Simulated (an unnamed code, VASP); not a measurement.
# EuS: VASP beside the unnamed code, part 2 of 2

Wanted: the spread between two codes on one cell, functional and k mesh.  The cell comes out of the VASP series on this material, whose earlier steps may have relaxed, scaled or displaced it; both programs get it as it stands.

VASP 6.6.1 and the unnamed code.

So far: The starting structure; VASP: relaxation of cell and atoms, PBEsol with D3(BJ).

### Step 3. The unnamed code: relaxation of cell and atoms, PBEsol with D3(BJ)

Level of this step: the unnamed code beside VASP: Kohn-Sham DFT, plane waves, PBEsol with D3(BJ) (unnamed code).

The unnamed code runs on its default PAW (the set named soft_2) files.

The same cell, functional, mesh and smearing now go to the unnamed code, which takes its cutoff from its data sets.

input.yaml

```yaml
crystal:
  lattice:
    - [0.0, 2.8163041052, 2.8163041052]
    - [2.8163041052, 0.0, 2.8163041052]
    - [2.8163041052, 2.8163041052, 0.0]
  atoms:
    - { symbol: Eu, position: [0.0, 0.0, 0.0], spin: 7.0 }
    - { symbol: S, position: [0.5, 0.5, 0.5] }
hamiltonian:
  xc: pbesol
  pseudopotentials: { kind: paw }
  dispersion: d3bj
magnetization:
  spin_polarized: true
kpoints:
  mp_grid: { grid: [10, 10, 10] }
scf:
  occupations: { method: gaussian, width: 0.05 }
relax:
  f_tol: 0.01
  max_steps: 60
  cell: { stress_tol: 0.05 }
output:
  forces: true
  stress: true
  write_density: true
  write_potential: true
  elf: true
  volumetric_format: npy
```

The run is started by

```console
> dft run input.yaml --threads 4 --pin off --max-ram 9216MiB --backend cpu --events-out ev --progress --plain --runs-dir out
```

Numbers of over 12 decimals in the logs are rounded to 6 here.

What it wrote:

```text
Engine: dft, aarch64-unknown-linux-gnu
Pseudopotentials: kind: paw
Pseudopotential: Eu, paw, valence charge 17, recommended cutoff 420 eV (normal), Eu.paw
Pseudopotential: S, paw, valence charge 6, recommended cutoff 420 eV (normal), S.paw
Functional definition: PBEsol
  exchange = pbesol_x
  correlation = pbesol_c
Crystal: 2 atoms, lattice volume = 44.675 Å³
Basis set: ecut = 420 eV, 893 PW (Γ), exchange–correlation on 54×54×54 points (8 copies of the dense FFT grid, shifted against one another)
Bands: 19, of which v1, the nominal top of the filled ones, is band 12 counted from 1 (11 counted from 0)
Symmetry: 48 space group operations
Space group: Fm-3m (ITA 225), of the structure as read, at distance tolerance 3.5e-5 Å
Magnetic group: BNS 225.116 (UNI 1618), of the structure as read, at distance tolerance 3.5e-5 Å
k-points: 47 of 1000
Non-local potential: Eu, projectors of the file, l = 0: 3, l = 1: 2, l = 2: 2, l = 3: 3
Non-local potential: S, projectors of the file, l = 0: 2, l = 1: 2, l = 2: 2
PAW form: soft (Blöchl's): semilocal exchange-correlation on the pseudo side does not see the compensation charge
PAW frozen core: Eu, regenerated for the run's functional, and the local potential with it (the file was generated under x = pbe(κ = 0.804, μ = 0.219515), c = pbe(β = 0.066725))
PAW frozen core: S, regenerated for the run's functional, and the local potential with it (the file was generated under x = pbe(κ = 0.804, μ = 0.219515), c = pbe(β = 0.066725))
PAW one-centre angular grid: Eu, 590 points (default); XC on 64 Gauss nodes
PAW one-centre angular grid: S, 110 points (default); XC on 64 Gauss nodes
Initial density: superposition of atomic densities (chi_scale 0.1, normalization cell)
Starting moments: Σ|m| = 7 μB on 1 of 2 sites
Initial wavefunctions: pseudopotential atomic-orbital guess
Functional: x = pbesol(κ = 0.804, μ = 0.123457), c = pbesol(β = 0.046)
iter 1 solved again at ethr=2.32e-3 eV; its pass at ethr=3.10e-3 eV (dr2=5.33e-1 eV) is discarded
SCF iter   1: F=—  HF=-9554.068959 eV  |F-HF|=—  |Δ(HF+E_count)|=         —  Δρ=3.12e-2 (↑3.12e-2 ↓2.40e-2)  dr2=5.30e-1  dr2_m=2.36e-1  M=6.777 μB ∫|m|=6.866 μB  β_m=0.30  ethr=2.32e-3  ⟨swp⟩=1.0  Hψ=11287  notcnv=0
Mixer restart at iter 1: flushing history
preconditioner: auto → Kerker (q_TF=auto, 2.442 Å⁻¹)  [metal: Δε(μ)=0.008 eV  Ē_g=12.134 eV  σ=0.050 eV  W_gap=0.09  n_scr=14 (ndim 8)  ℏωp=25.5 eV  f_vac=0.000  D(μ)=2.87/eV (n_scr^D=26)]
spin=Collinear: Kerker preconditioning applied to the charge; magnetization (m = ρ↑ − ρ↓) channel mixes plain (no charge-response kernel on spin).
SCF iter   2: F=—  HF=-9554.201466 eV  |F-HF|=—  |Δ(HF+E_count)|=   1.33e-1  Δρ=2.21e-2 (↑2.21e-2 ↓1.73e-2)  dr2=2.92e-1  dr2_m=1.16e-1  M=6.788 μB ∫|m|=6.883 μB  β_m=0.59  ethr=2.31e-3  ⟨swp⟩=2.6  Hψ=2829  notcnv=0
SCF iter   3: F=—  HF=-9554.488608 eV  |F-HF|=—  |Δ(HF+E_count)|=   2.87e-1  Δρ=1.27e-2 (↑1.27e-2 ↓3.48e-3)  dr2=7.70e-2  dr2_m=1.77e-2  M=6.803 μB ∫|m|=6.931 μB  β_m=0.67  ethr=1.27e-3  ⟨swp⟩=3.0  Hψ=3800  notcnv=0
SCF iter   4: F=—  HF=-9554.584409 eV  |F-HF|=—  |Δ(HF+E_count)|=         —  Δρ=5.29e-3 (↑5.29e-3 ↓2.19e-3)  dr2=2.70e-2  dr2_m=1.68e-3  M=6.836 μB ∫|m|=6.965 μB  β_m=0.67  ethr=3.35e-4  ⟨swp⟩=3.0  Hψ=4060  notcnv=0  defer=13
Mixer restart at iter 4: flushing history
SCF iter   5: F=—  HF=-9554.605987 eV  |F-HF|=—  |Δ(HF+E_count)|=   2.16e-2  Δρ=3.78e-3 (↑3.78e-3 ↓1.48e-3)  dr2=1.52e-2  dr2_m=8.23e-4  M=6.851 μB ∫|m|=6.980 μB  β_m=0.64  ethr=1.17e-4  ⟨swp⟩=3.1  Hψ=3728  notcnv=0  defer=24
SCF iter   6: F=—  HF=-9554.618385 eV  |F-HF|=—  |Δ(HF+E_count)|=   1.24e-2  Δρ=1.01e-3 (↑1.01e-3 ↓6.69e-4)  dr2=9.82e-4  dr2_m=7.10e-5  M=6.878 μB ∫|m|=7.006 μB  β_m=0.70  ethr=6.60e-5  ⟨swp⟩=3.0  Hψ=4003  notcnv=0  defer=28
SCF iter   7: F=—  HF=-9554.618175 eV  |F-HF|=—  |Δ(HF+E_count)|=   2.10e-4  Δρ=4.68e-4 (↑4.68e-4 ↓4.32e-4)  dr2=4.65e-4  dr2_m=1.78e-5  M=6.889 μB ∫|m|=7.017 μB  β_m=0.75  ethr=4.27e-6  ⟨swp⟩=2.3  Hψ=3127  notcnv=0  defer=31
SCF iter   8: F=—  HF=-9554.618442 eV  |F-HF|=—  |Δ(HF+E_count)|=   2.68e-4  Δρ=1.99e-4 (↑1.73e-4 ↓1.99e-4)  dr2=6.84e-5  dr2_m=1.75e-6  M=6.890 μB ∫|m|=7.020 μB  β_m=0.88  ethr=2.02e-6  ⟨swp⟩=2.4  Hψ=2991  notcnv=0  defer=31
SCF iter   9: F=—  HF=-9554.620689 eV  |F-HF|=—  |Δ(HF+E_count)|=   2.25e-3  Δρ=6.21e-5 (↑6.21e-5 ↓5.36e-5)  dr2=5.86e-6  dr2_m=1.96e-7  M=6.891 μB ∫|m|=7.022 μB  β_m=0.94  ethr=2.98e-7  ⟨swp⟩=2.5  Hψ=2622  notcnv=0  defer=31
SCF iter  10: F=—  HF=-9554.620691 eV  |F-HF|=—  |Δ(HF+E_count)|=   2.18e-6  Δρ=3.50e-5 (↑3.50e-5 ↓9.65e-6)  dr2=4.49e-7  dr2_m=1.24e-7  M=6.891 μB ∫|m|=7.022 μB  β_m=0.97  ethr=2.55e-8  ⟨swp⟩=2.7  Hψ=2848  notcnv=0  defer=31
SCF iter  11: F=—  HF=-9554.620692 eV  |F-HF|=—  |Δ(HF+E_count)|=   8.00e-7  Δρ=6.68e-6 (↑6.68e-6 ↓1.68e-6)  dr2=1.85e-8  dr2_m=4.59e-9  M=6.891 μB ∫|m|=7.022 μB  β_m=0.98  ethr=1.95e-9  ⟨swp⟩=2.0  Hψ=2860  notcnv=0  defer=31
SCF iter  12: F=-9554.620692 eV  HF=-9554.620692 eV  |F-HF|=3.76e-9  |Δ(HF+E_count)|=   1.76e-8  Δρ=2.89e-6 (↑2.89e-6 ↓5.64e-7)  dr2=3.52e-9  dr2_m=9.25e-10  M=6.891 μB ∫|m|=7.022 μB  ethr=8.06e-11  ⟨swp⟩=6.4  Hψ=9894  notcnv=0
SCF 1 converged in 12 iterations: F = -9554.620692 eV  dr2 = 3.52e-9
  greatest PAW one-centre occupation: 1.000 electrons in one spin orbital (limit 2), on the Eu atom at site 0 (counted from 0), in its partial waves of l = 0
relax step   1: F+E_penalty+E_count = -9554.62069167 eV  Δ(F+E_penalty+E_count) = +0.000e0 eV  max|allowed force component| = 2.284e-30 eV/Å  Δτ_max = 0.0000 Å  P = +0.303 GPa  Ω = 44.675 Å³  (12 SCF iters, dr2 threshold 1.00e-7 eV, accepted)
[...]
relax step   2: F+E_penalty+E_count = -9554.62068565 eV  Δ(F+E_penalty+E_count) = +6.015e-6 eV  max|allowed force component| = 1.159e-30 eV/Å  Δτ_max = 0.0000 Å  P = -0.195 GPa  Ω = 45.029 Å³  energy of the carried Pulay correction = -1.213e-4 eV  (8 SCF iters, dr2 threshold 2.00e-7 eV, accepted)
[...]
relax step   3: F+E_penalty+E_count = -9554.62081849 eV  Δ(F+E_penalty+E_count) = -1.328e-4 eV  max|allowed force component| = 5.128e-30 eV/Å  Δτ_max = 0.0000 Å  P = -0.001 GPa  Ω = 44.890 Å³  energy of the carried Pulay correction = -7.378e-5 eV  (7 SCF iters, dr2 threshold 9.48e-8 eV, accepted)
[...]
relax step   4: F+E_penalty+E_count = -9554.62088528 eV  Δ(F+E_penalty+E_count) = -6.679e-5 eV  max|allowed force component| = 2.038e-29 eV/Å  Δτ_max = 0.0000 Å  P = -0.001 GPa  Ω = 44.890 Å³  stress off target by 1.14e-3 GPa  SCF on the basis re-selected at this cell (its energy is not comparable with the rows above)  (8 SCF iters)
basis re-selected at this cell: Δ(F+E_penalty+E_count) = -6.679e-5 eV, ΔP = -0.001 GPa vs the last step (what re-selecting the basis moved, of the pressure what is left beyond the Pulay correction that the steps carried, after the strain that the cell walked since its last selection, with what the two solves' SCF thresholds leave and, on support functions, any second-order correction that the steps lacked; it is no m [...]
SCF converged after 8 iterations
Magnetization: 6.8981 μB (14.9490 up, 8.0510 down)
Absolute magnetization: 7.0290 μB (∫|ρ↑−ρ↓|, with the PAW one-centre terms)
Spin contamination: 0.0175 ħ² per cell (⟨S²⟩ above its minimum at these occupations)
Per-site moments (μB) at R_I (Å): [(6.620990, 1.163582), (-0.057130, 1.163582)]
Free energy (F): -9554.620885 eV
Harris-Foulkes:  -9554.620885 eV  (|F-HF|=1.82e-12)
Internal energy: -9554.619091 eV  (E = F + TS)
E sigma→0 (E₀):  -9554.619988 eV
Entropy (-TS):   -0.001794 eV (-0.897 meV/atom)
Fermi energy:    12.212220 eV
--- Per-component energies (eV) ---
  E_band       = 36.045541
  E_kinetic    = 468.356495
  E_local      = -1967.278179  (includes V_loc(G=0)·N_el)
  E_nonlocal   = 493.633106
  E_hartree    = 779.648956
  E_xc         = -277.287967
  E_vxc        = -296.560100  (∫ρ·V_xc dr)
  E_paw        = -6866.193494  (= ΣΔE_a)
  E_vpaw       = -221.403682  (= ΣTr[D̂ρ^β])
  E_aug_tail   = 0.000001  (compensation charges beyond the density's cutoff)
  E_ewald      = -2185.347296
  E_disp       = -0.799493  (pairwise vdW)
  E_core_change = 0.648780  (= ΣΔE_core)
  E_smearing   = -0.001794  (= −TS)
  E_closure    = 0.000000  (closes the sum)
  Σ components = -9554.620885   (vs F -9554.620885, Δ=0.00e0)
--- Forces (eV/Å), atoms counted from 1 ---
  atom   1  Eu    -0.00000000     0.00000000    -0.00000000
  atom   2  S      0.00000000    -0.00000000    -0.00000000
  max |Σ_I F_I| component: 3.50e-29 eV/Å
--- Stress (GPa, compression-positive) ---
       -0.001138      -0.000000      -0.000000
       -0.000000      -0.001138      -0.000000
       -0.000000      -0.000000      -0.001138
  P = ⅓ Tr σ = -0.0011 GPa (-0.011 kbar)
--- Band table (eV; the first three rows and the last of 94) ---
  k-point 0 ↑: bands = [... 8 lower, 11.7371, 11.9592, 11.9592, 11.9592, 12.4582, 12.4582, 12.4582, 13.1661, ... 3 higher]
  k-point 1 ↑: bands = [... 8 lower, 11.7224, 11.9260, 11.9260, 11.9598, 12.2152, 12.2686, 12.2686, 13.3843, ... 3 higher]
  k-point 2 ↑: bands = [... 8 lower, 11.6922, 11.8644, 11.8644, 11.9613, 12.0277, 12.0592, 12.0592, 13.6830, ... 3 higher]
  k-point 46 ↓: bands = [... 8 lower, 13.6006, 15.1902, 16.3526, 16.3693, 16.3872, 16.4486, 16.5739, 16.8595, ... 3 higher]
--- Relaxed structure (3 steps of the walk, 3 accepted, 1 SCFs on fresh bases) ---
  F+E_penalty+E_count = -9554.62088528 eV   max|allowed force component| = 2.038e-29 eV/Å   (the final SCF, on the basis selected at the relaxed cell)
  cell:  # Å, volume = 44.8899 Å³
    - [0, 2.820804, 2.820804]
    - [2.820804, 0, 2.820804]
    - [2.820804, 2.820804, 0]
  atoms:
    - { symbol: Eu, position: [0, 0, 0] }
    - { symbol: S, position: [0.500000, 0.500000, 0.500000] }
```

Run time: 7.2 s. Hardware: 4 threads of Arm Neoverse V1, shared host; peak memory 0.4 GiB; 25 s of CPU time.

### Step 4. Side by side

Known differences besides the PAW data sets themselves: both relaxations stop at a tolerance, which leaves soft axes loose, and VASP keeps its plane-wave basis; the cutoff is 420 eV in the unnamed code and 450 eV in VASP; the unnamed code makes its cores anew for this functional, VASP keeps those of its PBE data sets; the unnamed code adds a Pulay correction to the stress that steers its cell, VASP none; site moments are counted in spheres of each program's own size. Total energies have different zeros and are not compared.

The two programs side by side:

| quantity | unnamed code | VASP | difference |
| --- | --- | --- | --- |
| volume (Å³) | 44.89 | 44.41 | +1.08 % |
| edge a after relaxation, in the typed setting (Å) | 3.989 | 3.975 | +0.36 % |
| total moment (μB) | 6.90 | 6.87 | +0.03 |
| moment on Eu1 (μB) | 6.62 | 6.51 | +0.11 |
| moment on S2 (μB) | -0.06 | -0.08 | +0.02 |

The walks stopped with 0.00 GPa left in the unnamed code and -0.01 GPa in VASP; each walk ends within a tolerance, so the volume difference is uncertain by about these residues over the bulk modulus, most in soft cells.

### Step 5. Summary of results

| Item | Value |
| --- | --- |
| difference in volume (relaxation of cell and atoms, PBEsol with D3(BJ)) | 1.1 % |

What this shows: The difference in volume is 1.1 % (relaxation of cell and atoms, PBEsol with D3(BJ)), within the 1.2 % picked in this series as the mark of a large difference, as far as the stopping tolerances let one tell. How closely two codes agree says nothing of how well the functional describes the real material.

[Lines on the potential files, build, host, timing and source positions are cut from VASP's logs without a mark.]

[Logs are printed without paths, hosts, clocks, repeated set-up lines and the standing remarks that a program may print on its own settings, such as how far it seeks lower states.]

[Hosts, paths, dates, database ids (printed as entryN), source tags and the programs' standing remarks are cut or masked in the printed files.]
